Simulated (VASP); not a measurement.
# A single sheet of MoS2: relaxation and electronic structure, part 3 of 3

How does a single sheet of MoS2 behave as a surface?

VASP 6.6.1; r2SCAN, no spin polarisation; plane waves and PAW (S, Mo).

So far, work function of the clean slab (eV): step 4 (putting the energies together) 6.11.

### Step 5. Slab, bad settings

This step: r2SCAN, no spin polarisation; plane waves and PAW (S, Mo) (VASP 6.6.1).

As a lesson, the run is repeated with a fault in its input.

Input file INCAR:

```
SYSTEM = MoS2
PREC = Normal
ENCUT = 300
EDIFF = 1E-05
NELM = 96
ISMEAR = 0
SIGMA = 0.05
LREAL = .FALSE.
ALGO = Normal
METAGGA = R2SCAN
LASPH = .TRUE.
NBANDS = 15
LORBIT = 11
LWAVE = .FALSE.
LCHARG = .FALSE.
KPAR = 2
IDIPOL = 3
LDIPOL = .TRUE.
DIPOL = 0.5 0.5 0.5
LVHAR = .TRUE.
LVACPOTAV = .TRUE.
```

Input file POSCAR:

```
MoS2
1.0
    3.1837189490      0.0000000000      0.0000000000
   -1.5918594750      2.7571814880      0.0000000000
    0.0000000000      0.0000000000     18.1039034533
S Mo
2 1
Direct
    0.6666700000      0.3333300000      0.5858900000
    0.6666700000      0.3333300000      0.4141100000
    0.6862800000      0.3261300000      0.5823300000
```

Input file KPOINTS:

```
Automatic mesh
0
Gamma
9 9 1
0 0 0
```

PAW data sets: S and Mo (PBE family, release 64).

On the command line:

```bash
$ mpirun -np 2 vasp_std
```

Log:

```text
[banner, memory and clock lines left out]
running    2 mpi-ranks, on    1 nodes
 distrk:  each k-point on    1 cores,    2 groups
 distr:  one band on    1 cores,    1 groups

 POSCAR found type information on POSCAR S Mo
 POSCAR found :  2 types and       3 ions
 [... a notice as in an earlier step ...]

 LDA part: xc-table for (None), standard interpolation
|                                                                             |
|           W    W    AA    RRRRR   N    N  II  N    N   GGGG   !!!           |
|           W    W   A  A   R    R  NN   N  II  NN   N  G    G  !!!           |
|           W    W  A    A  R    R  N N  N  II  N N  N  G       !!!           |
|           W WW W  AAAAAA  RRRRR   N  N N  II  N  N N  G  GGG   !            |
|           WW  WW  A    A  R   R   N   NN  II  N   NN  G    G                |
|           W    W  A    A  R    R  N    N  II  N    N   GGGG   !!!           |
|                                                                             |
|     The distance between some ions is very small. Please check the          |
|     nearest-neighbor list in the OUTCAR file.                               |
|     I HOPE YOU KNOW WHAT YOU ARE DOING!                                     |
|                                                                             |

 POSCAR, INCAR and KPOINTS ok, starting setup
 FFT: planning ... GRIDC
 FFT: planning ... GRID_SOFT
 FFT: planning ... GRID
 WAVECAR not read
 entering main loop
       N       E                     dE             d eps       ncg     rms          rms(c)
DAV:   1     0.436935115392E+04    0.43694E+04   -0.96470E+03  1886   0.605E+02
DAV:   2     0.431060861937E+04   -0.58743E+02   -0.58085E+02  1629   0.202E+02
DAV:   3     0.430756765609E+04   -0.30410E+01   -0.29246E+01  1677   0.370E+01
DAV:   4     0.430748349949E+04   -0.84157E-01   -0.83789E-01  1630   0.494E+00
DAV:   5     0.430748116053E+04   -0.23390E-02   -0.23388E-02  1839   0.617E-01    0.113E+03
DAV:   6     0.433807267790E+04    0.30592E+02   -0.15291E+02  1775   0.567E+01    0.433E+02
DAV:   7     0.435856537646E+04    0.20493E+02   -0.37532E+01  1629   0.204E+01    0.948E+01
DAV:   8     0.436190478580E+04    0.33394E+01   -0.97380E+00  1720   0.161E+01    0.667E+01
DAV:   9     0.436128095035E+04   -0.62384E+00   -0.78350E+00  1848   0.123E+01    0.123E+02
DAV:  10     0.436250149844E+04    0.12205E+01   -0.93010E+00  1691   0.604E+00    0.568E+01
DAV:  11     0.436246806190E+04   -0.33437E-01   -0.32074E-01  1457   0.239E+00    0.464E+01
DAV:  12     0.436245028294E+04   -0.17779E-01   -0.32935E-02  1678   0.785E-01    0.399E+01
DAV:  13     0.436244605876E+04   -0.42242E-02   -0.80865E-02  1531   0.178E+00    0.952E+00
DAV:  14     0.436244270383E+04   -0.33549E-02   -0.65330E-03  1573   0.475E-01    0.665E+00
DAV:  15     0.436244198867E+04   -0.71516E-03   -0.64785E-04  1634   0.147E-01    0.439E+00
DAV:  16     0.436244225070E+04    0.26203E-03   -0.13927E-03  1377   0.204E-01    0.944E-01
DAV:  17     0.436244213701E+04   -0.11370E-03   -0.38960E-04  1419   0.989E-02    0.337E-01
DAV:  18     0.436244212518E+04   -0.11823E-04   -0.20722E-04  1349   0.729E-02    0.235E-01
DAV:  19     0.436244221305E+04    0.87865E-04   -0.58166E-04  1392   0.108E-01    0.299E-01
DAV:  20     0.436244221511E+04    0.20573E-05   -0.11347E-04  1551   0.464E-02    0.146E-01
DAV:  21     0.436244220185E+04   -0.13257E-04   -0.86474E-06  1244   0.190E-02    0.140E-01
DAV:  22     0.436244223891E+04    0.37063E-04   -0.42087E-04  1448   0.928E-02    0.260E-01
DAV:  23     0.436244219383E+04   -0.45086E-04   -0.22285E-04  1440   0.668E-02    0.260E-01
DAV:  24     0.436244215525E+04   -0.38580E-04   -0.34028E-05  1325   0.267E-02    0.111E-01
DAV:  25     0.436244215642E+04    0.11701E-05   -0.16772E-06  1210   0.912E-03
 [... a notice as in an earlier step ...]

   1 F= 0.43624422E+04 E0= 0.43624430E+04  d E =-.161394E-02
```

Wall time 2.4 min (2 MPI ranks of AMD EPYC 7R43, shared host); peak memory 0.26 GiB; 4.8 min of CPU time.

Parts of OUTCAR (step 5):

```text
 Subroutine GETGRP returns: Found  1 space group operations
 (whereof  1 operations were pure point group operations)

The static configuration has the point symmetry C_1 .

 Found     41 irreducible k-points:

   k-points           NKPTS =     41   k-points in BZ     NKDIM =     41   number of bands    NBANDS=     15

   NELECT =      18.0000    total number of electrons

 dipolmoment           0.000000      0.000000     -0.157411 electrons x Angstroem

 E-fermi :  -2.2335

 k-point     1 :       0.0000    0.0000    0.0000
  band No.  band energies     occupation
    ...
      4     -22.8111      2.00000
      5     -22.7494      2.00000
      6     -15.2293      2.00000
      7      -6.6648      2.00000
      8      -4.6380      2.00000
      9      -0.8178      0.00000
     10      -0.4619      0.00000
     11      -0.4610      0.00000
     12       1.7640      0.00000
     13       3.3991      0.00000
    ...

 k-point     2 :       0.1111   -0.0000    0.0000
  band No.  band energies     occupation
    ...
      4     -22.8319      2.00000
      5     -22.7659      2.00000
      6     -15.0769      2.00000
      7      -6.4209      2.00000
      8      -4.4526      2.00000
      9      -1.2975      0.00000
     10      -0.6416      0.00000
     11      -0.5520      0.00000
     12       2.0173      0.00000
     13       3.6500      0.00000
    ...

  Total     2820.4661077    205.1997947   2141.4761301   -757.2451498    660.4049480  -2458.2308480
  in kB    28435.3885294   2068.7842593  21589.9441651  -7634.3977286   6658.0737249 -24783.4033769
  external PRESSURE =   17364.7056513 kB  Pullay stress =       0.0000000 kB

 POSITION                                       TOTAL-FORCE (eV/Angst)
 -----------------------------------------------------------------------------------
      1.59188      0.91905     10.60690    -38150.859123  10249.256433  33274.742338
      1.59188      0.91905      7.49701        -0.060258      0.014107      0.551033
      1.66577      0.89920     10.54245     38150.919380 -10249.270541 -33275.293371
 -----------------------------------------------------------------------------------
    total drift:                                0.010910      0.002895     -0.018192

  FREE ENERGIE OF THE ION-ELECTRON SYSTEM (eV)
  ---------------------------------------------------
  free  energy   TOTEN  =      4362.4421564159 eV

  energy  without entropy=     4362.4437703516  energy(sigma->0) =     4362.44296338

 vacuum level on the upper side and lower side of the slab         1.534         4.797

 total charge
# of ion       s       p       d       tot
------------------------------------------
    1        0.089   0.145   0.000   0.234
    2        1.400   2.085   0.000   3.485
    3        0.894   0.553  10.332  11.779
--------------------------------------------------
tot          2.383   2.783  10.332  15.498

[... 4 parts as in an earlier step ...]

[... 7 further parts left out ...]
```

The fault in the input: overlapping atoms. The run ended without an error; the comparison shows what it cost.

Against the run that it repeats, EDIFF and NBANDS also differ.

The two runs compared:

```csv
quantity,this run,the run it repeats,difference
energy at zero smearing (eV),4362.4,-44.941,4407
free energy (TOTEN) (eV),4362.4,-44.941,4407
Fermi energy (eV),-2.2335,-2.1505,-0.0830
electronic cycles,25,21,4
```

The energy at zero smearing changes sign: 4362 eV against -44.9 eV.

The energy is off by more than 1 eV an atom and means nothing for this system.

### Step 6. Outcome

| Item | Value |
| --- | --- |
| ionisation potential of the slab | 6.11 eV |

**Reading.** The ionisation potential is 6.11 eV at the upper face and 6.13 eV at the lower. The atoms hardly moved within the symmetry of the start. Semilocal band edges put the ionisation potential too low and the gap too small. The cell in the plane was kept as given and was not relaxed here. The slab has a gap, so the level below the vacuum is counted from the highest filled level.

[Lines on the potential files, build, host, timing and source positions are cut from VASP's logs without a mark.]

[Logs are printed without paths, hosts, clocks, repeated set-up lines and the standing remarks that a program may print on its own settings, such as how far it seeks lower states.]

[Hosts, paths, dates, database ids (printed as entryN), source tags and the programs' standing remarks are cut or masked in the printed files.]

[In band tables of VASP the shares of atoms and orbitals are scaled to a sum of 1 inside the atoms' spheres.]

[Runs that stopped without an error message from VASP are left out.]
